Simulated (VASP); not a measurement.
Here is a VASP 6.6.1 calculation.

File INCAR:

```
SYSTEM = Sn8O4F7
ALGO = Fast ; EDIFF = 1E-7
ENCUT = 520 ; GGA = PE
ISIF = 2 ; ISMEAR = 0
LASPH = .True. ; LCHARG = .False.
LREAL = Auto ; LWAVE = .False.
NBANDS = 108 ; NELM = 60
PREC = Accurate ; SIGMA = 0.1
```

The input KPOINTS:

```
k-points
0
Gamma
  2 2 2
  0 0 0
```

Contents of POSCAR:

```
Sn8O4F7
1.0
    4.6540570000      4.0432620000      0.0000000000
    4.6540570000     -4.0432620000      0.0000000000
    1.3965980000      0.0000000000    -10.0648000000
O F Sn
4 7 8
Direct
    0.3804249925      0.3910928641      0.3508546618
    0.6026030481      0.6008101888      0.1469006836
    0.3864089200      0.4020361537      0.8527140132
    0.6127206309      0.6112641336      0.6519192632
    0.8573155254      0.5000230719      0.3785762261
    0.5051188813      0.1326740583      0.1010722518
    0.1291414918      0.5305827044      0.1006087553
    0.5360791240      0.8612141263      0.4008988753
    0.8642387345      0.4773271270      0.8967892059
    0.4554686481      0.1769422999      0.6177392497
    0.4664434428      0.8570026003      0.8884608735
    0.3083617061      0.7146648346      0.2585211827
    0.6933077676      0.2823982099      0.2528070106
    0.1671369431      0.2622086946      0.5059508386
    0.7762766832      0.7758352079     -0.0019663580
    0.2980154264      0.7092341404      0.7427334870
    0.6912364958      0.2883147954      0.7467198553
    0.2020452246      0.2307589216      1.0012479135
    0.8278291900      0.7651651826      0.5102637906
```

Potentials or basis: VASP PAW PBE potentials, release 64 (O, F, Sn_d).

Run with:

```sh
$ cat potpaw_PBE.64/O/POTCAR potpaw_PBE.64/F/POTCAR potpaw_PBE.64/Sn_d/POTCAR > POTCAR
$ mpirun -np 1 vasp_std > vasp.out
```

(1) Estimate the pressure.

(2) What does it give for the band gap on the k mesh?

(3) Predict the largest force.

## Answers

(1) 0.7 GPa.

(2) none (metal or under the smearing width).

(3) 0.302 eV/Å.

Caveat: the k mesh is coarse (spacing up to 0.52 Å⁻¹), so the values aren't converged; an odd number of electrons without spin polarisation forces a metal; a magnetic or distorted state may lie lower.

The PBE single point behind this (19 atoms in its input) took 8.2 min of wall time on one MPI rank of Intel Xeon 6975P-C (Granite Rapids). The host was shared with other jobs.
